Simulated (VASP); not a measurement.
Input of a VASP 6.6.1 run:

File INCAR:

```
SYSTEM = GaIr
  PREC = Accurate
  ENCUT = 600
  EDIFF = 1E-7
  ISMEAR = 0
  SIGMA = 0.1
  LREAL = .FALSE.
  LASPH = .TRUE.
  NELM = 100
  ALGO = Normal
  ISIF = 3
  LWAVE = .FALSE.
  LCHARG = .FALSE.
  GGA = PE
  IBRION = 2
  NSW = 100
  EDIFFG = -0.01
```

File KPOINTS:

```
Automatic mesh
0
G
  18 18 18
  0 0 0
```

File POSCAR:

```
GaIr
1.0
    3.0579708211      0.0000000000      0.0000000000
    0.0000000000      3.0579708211      0.0000000000
    0.0000000000      0.0000000000      3.0579708211
Ga Ir
1 1
Direct
    0.0000000000      0.0000000000      0.0000000000
    0.5000000000      0.5000000000      0.5000000000
```

Potentials or basis: VASP PAW PBE potentials, release 64 (Ga_d, Ir).

Command:

```sh
$ cat potpaw_PBE.64/Ga_d/POTCAR potpaw_PBE.64/Ir/POTCAR > POTCAR
$ mpirun -np 1 vasp_std > vasp.out
```

Q: Estimate the space group after relaxing (to 0.05 Å).

A: Pm-3m (No. 221).

Q: Predict the relaxed volume.

A: 14.32 Å³/atom.

Final structure:
```
CELL_PARAMETERS angstrom
3.05924 0.00000 0.00000
0.00000 3.05924 0.00000
0.00000 0.00000 3.05924
ATOMIC_POSITIONS crystal
Ga 0.00000 0.00000 0.00000
Ir 0.50000 0.50000 0.50000
```

The run has no spin-orbit coupling, so splittings on Ir are missing.

Timing: the PBE cell relaxation behind this (2 atoms in its input) took 2 min of wall time on one MPI rank of Intel Xeon Platinum 8259CL (Skylake/Cascade Lake). The host was shared with other jobs.
